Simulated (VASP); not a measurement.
In2Bi, 3 atoms in the cell. The typed cell holds 3 atoms: a = 5.612 Å, b = 5.612 Å, c = 3.308 Å, α = 90.00°, β = 90.00°, γ = 120.00°. The cell comes from a database or a generator and needn't be the stable form of this composition. The cell isn't the ideal one: all In atoms moved 0.04 Å in one direction.

```yaml
Program: VASP 6.6.1
Task: single point
Functional: PBE
Potentials_or_basis: VASP PAW PBE potentials, release 64 (In_d, Bi_d)
Cutoff: 520 eV
k_mesh: 6 × 6 × 8
Occupations: fermi-dirac, width 0.05 eV
Spin: no spin polarisation
Further_INCAR_settings: ALGO = Normal; EDIFF = 1e-07; NBANDS = 28
```

Potentials or basis: VASP PAW PBE potentials, release 64 (In_d, Bi_d).

The run is started by

```bash
$ cat potpaw_PBE.64/In_d/POTCAR potpaw_PBE.64/Bi_d/POTCAR > POTCAR
$ mpirun -np 1 vasp_std > vasp.out
```

Hardware: 1 thread of Intel(R) Xeon(R) Platinum 8488C (Sapphire Rapids), with other jobs on the host.

Q: Estimate the wall time of this run.

A: Wall time 3.5 min on 1 thread of Intel(R) Xeon(R) Platinum 8488C (Sapphire Rapids), on a shared host, peak memory 0.45 GiB. Counts: scf iterations 12, k points 148.
